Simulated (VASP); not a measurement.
# Ti5Al2C3 (P1) in VASP: single point with PBEsol

Aim: the single point of Ti5Al2C3 with PBEsol.

All numbers are computed with VASP 6.6.1; they aren't measurements. Logs are shortened: lines on timing, memory, paths and dates and some standing lists are left out, and cuts for length are marked.

### 1 The cell of the first run

The typed cell holds 10 atoms: a = 3.046 Å, b = 3.046 Å, c = 16.122 Å, α = 94.33°, β = 93.25°, γ = 60.00°.

### 2 Single point, PBEsol (the part above a cut slid along it)

The input, INCAR:

```
  ALGO = Normal
  EDIFF = 1E-7
  ENCUT = 520
  GGA = PS
  ISIF = 2
  ISMEAR = 0
  KPAR = 2
  LASPH = T
  LCHARG = F
  LREAL = F
  LWAVE = F
  NBANDS = 50
  NELM = 80
  PREC = Accurate
  SIGMA = 0.15
```

The input, KPOINTS:

```
k-points
0
Gamma
  15 15 3
```

The input, POSCAR:

```
Ti5Al2C3
1.0
   -3.0455886532      0.0000000000      0.0000000000
   -1.5227943266     -2.6375571432      0.0000000000
    0.9136765960      0.8791857144     16.0723967276
Ti Al C
5 2 3
Direct
    0.4565600000      0.5000000000      0.2172000000
    0.7704097420      0.7846243549      0.0710730648
    0.5326458660      0.6902146650      0.7878439949
    0.1804741340      0.3097853350      0.6465560051
    0.1427102580      0.2153756451      0.3633269352
    0.4949950988      0.5960877470      0.5054632411
    0.2181249012      0.4039122530      0.9289367589
    0.8005168615      0.8598921538      0.2968764613
    0.1126031385      0.1401078462      0.1375235387
   -0.1434400000      0.0000000000      0.7172000000
```

Potentials or basis: VASP PAW PBE potentials, release 64 (Ti_sv, Al, C).

On the command line:

```console
> cat potpaw_PBE.64/Ti_sv/POTCAR potpaw_PBE.64/Al/POTCAR potpaw_PBE.64/C/POTCAR > POTCAR
> mpirun -np 2 vasp_std > vasp.out
```

OUTCAR:

```text
EDIFF = 1E-7
   ENCUT = 520
   GGA = PS
   ISIF = 2
   ISMEAR = 0
   LASPH = T
   LREAL = F
   NELM = 80
   PREC = Accurate

 ion  position               nearest neighbor table
   1  0.457  0.500  0.217-   9 2.18   8 2.18   9 2.18   8 2.18   9 2.18   8 2.18
   2  0.770  0.785  0.071-   9 2.06   9 2.06   9 2.06   7 2.61   7 2.95
   3  0.533  0.690  0.788-  10 2.09  10 2.09  10 2.09   7 2.87   7 2.87   7 2.87   4 2.87   4 2.87
                             4 2.87
   4  0.180  0.310  0.647-  10 2.09  10 2.09  10 2.09   6 2.87   6 2.87   6 2.87   3 2.87   3 2.87
                             3 2.87
   5  0.143  0.215  0.363-   8 2.06   8 2.06   8 2.06   6 2.88   6 2.88   6 2.88
   6  0.495  0.596  0.505-   4 2.87   4 2.87   4 2.87   5 2.88   5 2.88   5 2.88
   7  0.218  0.404  0.929-   2 2.61   3 2.87   3 2.87   3 2.87   2 2.95
   8  0.801  0.860  0.297-   5 2.06   5 2.06   5 2.06   1 2.18   1 2.18   1 2.18
   9  0.113  0.140  0.138-   2 2.06   2 2.06   2 2.06   1 2.18   1 2.18   1 2.18
  10  0.857  0.000  0.717-   4 2.09   3 2.09   4 2.09   3 2.09   4 2.09   3 2.09

  LATTYP: Found a triclinic cell.
 ALAT       =     3.0455886532
 B/A-ratio  =     1.0000000000
 C/A-ratio  =     5.4426944352
 COS(alpha) =     0.0183732527
 COS(beta)  =     0.2204790319
 COS(gamma) =     0.5000000000

  Lattice vectors:

 A1 = (   3.0455886532,   0.0000000000,   0.0000000000)
 A2 = (   1.5227943266,  -2.6375571432,   0.0000000000)
 A3 = (   3.6547063838,   1.7583714288, -16.0723967276)

Analysis of symmetry for initial positions (statically):
=====================================================================
 Subroutine PRICEL returns:
 Original cell was already a primitive cell.

 Routine SETGRP: Setting up the symmetry group for a
 triclinic supercell.

 Subroutine GETGRP returns: Found  1 space group operations
 (whereof  1 operations were pure point group operations)
 out of a pool of  2 trial point group operations.

The static configuration has the point symmetry C_1 .

Analysis of symmetry for dynamics (positions and initial velocities):
=====================================================================
 Subroutine PRICEL returns:
 Original cell was already a primitive cell.

 Routine SETGRP: Setting up the symmetry group for a
 triclinic supercell.

 Subroutine GETGRP returns: Found  1 space group operations
 (whereof  1 operations were pure point group operations)
 out of a pool of  2 trial point group operations.

The dynamic configuration has the point symmetry C_1 .

 Subroutine INISYM returns: Found  1 space group operations
 (whereof  1 operations are pure point group operations),
 and found     1 'primitive' translations

----------------------------------------------------------------------------------------

                                     Primitive cell

  volume of cell :     129.1082

  direct lattice vectors                    reciprocal lattice vectors
    -3.045588653  0.000000000  0.000000000    -0.328343750  0.189569353  0.008295797
    -1.522794327 -2.637557143  0.000000000     0.000000000 -0.379138705  0.020739491
     0.913676596  0.879185714 16.072396728     0.000000000  0.000000000  0.062218474

  length of vectors
     3.045588653  3.045588653 16.122335718     0.379229453  0.379705523  0.062218474

  position of ions in fractional coordinates (direct lattice)
     0.456560000  0.500000000  0.217200000
     0.770409742  0.784624355  0.071073065
     0.532645866  0.690214665  0.787843995
     0.180474134  0.309785335  0.646556005
     0.142710258  0.215375645  0.363326935
     0.494995099  0.596087747  0.505463241
     0.218124901  0.403912253  0.928936759
     0.800516862  0.859892154  0.296876461
     0.112603138  0.140107846  0.137523539
     0.856560000  0.000000000  0.717200000

  ion indices of the primitive-cell ions
   primitive index   ion index
                 1           1
                 2           2
                 3           3
                 4           4
                 5           5
                 6           6
                 7           7
                 8           8
                 9           9
                10          10

----------------------------------------------------------------------------------------

 KPOINTS: k-points

Automatic generation of k-mesh.
 Grid dimensions read from file:
 generate k-points for:   15   15    3

 Generating k-lattice:

  Cartesian coordinates                     Fractional coordinates (reciprocal lattice)
    -0.021889583  0.012637957  0.000553053     0.066666667  0.000000000 -0.000000000
     0.000000000 -0.025275914  0.001382633     0.000000000  0.066666667  0.000000000
     0.000000000  0.000000000  0.020739491     0.000000000  0.000000000  0.333333333

  Length of vectors
     0.025281964  0.025313702  0.020739491

  Shift w.r.t. Gamma in fractional coordinates (k-lattice)
     0.000000000  0.000000000  0.000000000

 Subroutine IBZKPT returns following result:
 ===========================================

 Found    338 irreducible k-points:

 Following reciprocal coordinates:
            Coordinates               Weight
  0.000000  0.000000  0.000000      1.000000
  0.066667  0.000000 -0.000000      2.000000
  0.133333  0.000000  0.000000      2.000000
  0.200000 -0.000000 -0.000000      2.000000
  0.266667  0.000000  0.000000      2.000000
  0.333333 -0.000000 -0.000000      2.000000
[... 16 lines left out ...]
 -0.066667  0.066667  0.000000      2.000000
  0.000000  0.133333  0.000000      2.000000
 [... further k-points ...]
   k-points           NKPTS =    338   k-points in BZ     NKDIM =    338   number of bands    NBANDS=     50
   number of dos      NEDOS =    301   number of ions     NIONS =     10
   total plane-waves  NPLWV =  69120
   dimension x,y,z NGX =    24 NGY =   24 NGZ =  120
   dimension x,y,z NGXF=    48 NGYF=   48 NGZF=  240
   ions per type =               5   2   3
   NGX,Y,Z   is equivalent  to a cutoff of  13.10, 13.10, 12.37 a.u.
   NGXF,Y,Z  is equivalent  to a cutoff of  26.20, 26.20, 24.75 a.u.
 SYSTEM =  unknown system
   PREC   = accura    normal or accurate (medium, high low for compatibility)
   ISTART =      0    job   : 0-new  1-cont  2-samecut
   ICHARG =      2    charge: 1-file 2-atom 10-const
   ISPIN  =      1    spin polarized calculation?
   LNONCOLLINEAR =      F non collinear calculations
   LSORBIT =      F    spin-orbit coupling
   LASPH  =      T    aspherical Exc in radial PAW
   ENCUT  =  520.0 eV  38.22 Ry    6.18 a.u.   5.66  5.66 29.98*2*pi/ulx,y,z
   NELM   =     80;   NELMIN=  2; NELMDL= -5     # of ELM steps
   EDIFF  = 0.1E-06   stopping-criterion for ELM
   LREAL  =      F    real-space projection
   EDIFFG = 0.1E-05   stopping-criterion for IOM
   NSW    =      0    number of steps for IOM
   IBRION =     -1    ionic relax: 0-MD 1-quasi-New 2-CG
   NFREE  =      0    steps in history (QN), initial steepest desc. (CG)
   ISIF   =      2    stress and relaxation
   ISYM   =      2    0-nonsym 1-usesym 2-fastsym
   POTIM  = 0.5000    time-step for ionic-motion
   TEBEG  =    0.0;   TEEND  =   0.0 temperature during run
   PSTRESS=    0.0 pullay stress
   NELECT =      78.0000    total number of electrons
   NUPDOWN=      -1.0000    fix difference up-down
   EMIN   =  10.00;   EMAX   =-10.00  energy-range for DOS
   EFERMI =   0.00;   METHOD = LEGACY
   ISMEAR =     0;   SIGMA  =   0.15  broadening in eV -4-tet -1-fermi 0-gaus
   EFERMI_NEDOS =   21; number of points for ismear=-14 and -15
   IALGO  =     38    algorithm
   IMIX   =      4    mixing-type and parameters
     AMIX     =   0.40;   BMIX     =  1.00
     AMIX_MAG =   1.60;   BMIX_MAG =  1.00
  volume/ion in A,a.u.               =      12.91        87.13
  Fermi-wavevector in a.u.,A,eV,Ry     =   1.383954  2.615295 26.059643  1.915330
  Thomas-Fermi vector in A             =   2.508504
   LORBIT       =      0    0 simple, 1 ext, 2 COOP (PROOUT), +10 PAW based schemes
   GGA     = PS    functional components
   LHFCALC =     F    Hartree Fock is set to
   AEXX    =    0.0000 exact exchange contribution
   IVDW    =     0    specifies the selected vdW correction
   LEPSILON=     F    determine dielectric tensor
   LRPA    =     F    only Hartree local field effects (RPA)
 non-spin polarized calculation
 Gauss-broadening in eV      SIGMA  =   0.15
  energy-cutoff  :      520.00
  volume of cell :      129.11
 maximum number of plane-waves:      3504
   NGX = 11   NGY = 11   NGZ = 59

 number of electron      77.9999998 magnetization

 Free energy of the ion-electron system (eV)
  ---------------------------------------------------
  ext. energy  EPLUGINS =         0.00000000
  ---------------------------------------------------
  free energy    TOTEN  =       -86.58565462 eV

  energy without entropy =      -86.54812076  energy(sigma->0) =      -86.56688769

 E-fermi :   8.3473     XC(G=0): -11.7895

 val. band max:        8.3469042079   @ k =  -0.2667   0.0667   0.3333
 cond. band min:       8.3474313685   @ k =   0.2000   0.4667   0.3333
 fundamental gap:      0.0005271606
 Fermi energy:         8.3472681325

 k-point     1 :       0.0000    0.0000    0.0000
  band No.  band energies     occupation
      1     -47.9451      2.00000
      2     -47.9299      2.00000
      3     -47.8690      2.00000
      4     -47.8636      2.00000
      5     -47.8353      2.00000
      6     -24.5975      2.00000
[... 42 lines left out ...]
     49      11.0748      0.00000
     50      11.1821      0.00000

 k-point     2 :       0.0667    0.0000   -0.0000
  band No.  band energies     occupation
      1     -47.9421      2.00000
      2     -47.9268      2.00000
      3     -47.8668      2.00000
      4     -47.8621      2.00000
      5     -47.8338      2.00000
      6     -24.5919      2.00000
[... 1158 lines left out ...]
 k-point    24 :       0.0000    0.1333    0.0000
  band No.  band energies     occupation
      1     -47.9335      2.00000
      2     -47.9180      2.00000
      3     -47.8604      2.00000
      4     -47.8580      2.00000
      5     -47.8296      2.00000
      6     -24.5782      2.00000
[... 42 lines left out ...]
     49      11.1794      0.00000
     50      11.2478      0.00000

 [... further k-points ...]

------------------------ aborting loop because EDIFF is reached ----------------------------------------

  FORCE on cell =-STRESS in cart. coord.  units (eV):
  Direction    XX          YY          ZZ          XY          YZ          ZX
  --------------------------------------------------------------------------------------
  -------------------------------------------------------------------------------------
  Total        0.0214766      0.2433528      1.2645329     -0.4883990     -0.8512556      2.3278822
  in kB        0.2665150      3.0199043     15.6923121     -6.0608226    -10.5637175     28.8880221
  external PRESSURE =       6.3262438 kB  Pullay stress =       0.0000000 kB

 VOLUME and BASIS-vectors are now :
 -----------------------------------------------------------------------------
  energy-cutoff  :      520.00
  volume of cell :      129.11
      direct lattice vectors                 reciprocal lattice vectors
    -3.045588653  0.000000000  0.000000000    -0.328343750  0.189569353  0.008295797
    -1.522794327 -2.637557143  0.000000000     0.000000000 -0.379138705  0.020739491
     0.913676596  0.879185714 16.072396728     0.000000000  0.000000000  0.062218474

 POSITION                                       TOTAL-FORCE (eV/Angst)
 -----------------------------------------------------------------------------------
     -1.95344     -1.12782      3.49092        -0.000501      0.003550     -0.004797
     -3.47623     -2.00701      1.14231         0.652205     -0.354893      0.487000
     -1.95344     -1.12782     12.66254        -0.138826     -0.005276     -0.021225
     -0.43065     -0.24863     10.39170         0.007119      0.002568     -0.035401
     -0.43065     -0.24863      5.83953         0.009948      0.006553      0.011981
     -1.95344     -1.12782      8.12401        -0.001847     -0.000593     -0.008216
     -0.43065     -0.24863     14.93024        -0.605545      0.370340     -0.420180
     -3.47623     -2.00701      4.77152        -0.002544     -0.005413      0.002575
     -0.43065     -0.24863      2.21033         0.119880     -0.016391     -0.010978
     -1.95344      0.63055     11.52712        -0.039888     -0.000445     -0.000759
 -----------------------------------------------------------------------------------
    total drift:                               -0.000187     -0.000028     -0.000378

  FREE ENERGIE OF THE ION-ELECTRON SYSTEM (eV)
  ---------------------------------------------------
  free  energy   TOTEN  =       -86.5856546229 eV

  energy  without entropy=      -86.5481207577  energy(sigma->0) =      -86.56688769
```

Wall time 17 min (2 MPI ranks of Intel Xeon 6975P-C (Granite Rapids), shared host); peak memory 1.5 GiB.

Results:

```
Free energy            : -86.5857 eV
Pressure               : 0.6 GPa
Largest force          : 0.888 eV/Å
Band gap on the k mesh : zero (bands 39 and 40 overlap by 1.60 eV)
```

Forces in eV/Å, atoms in the order of the input:
```
Ti  -0.001  0.004 -0.005
Ti   0.652 -0.355  0.487
Ti  -0.139 -0.005 -0.021
Ti   0.007  0.003 -0.035
Ti   0.010  0.007  0.012
Al  -0.002 -0.001 -0.008
Al  -0.606  0.370 -0.420
C   -0.003 -0.005  0.003
C    0.120 -0.016 -0.011
C   -0.040  0.000 -0.001
```

Levels at points of the mesh, in eV from the Fermi level:
```csv
k point,band 38,band 39,band 40,band 41,band 42,band 43
"(0.00, 0.00, 0.00)",0.71,0.73,0.73,0.89,0.89,1.81
```

Caveat: the cell differs from its parent crystal (the part above a cut slid along it); the PAW data sets were made with another functional, which shifts forces and pressure a little.
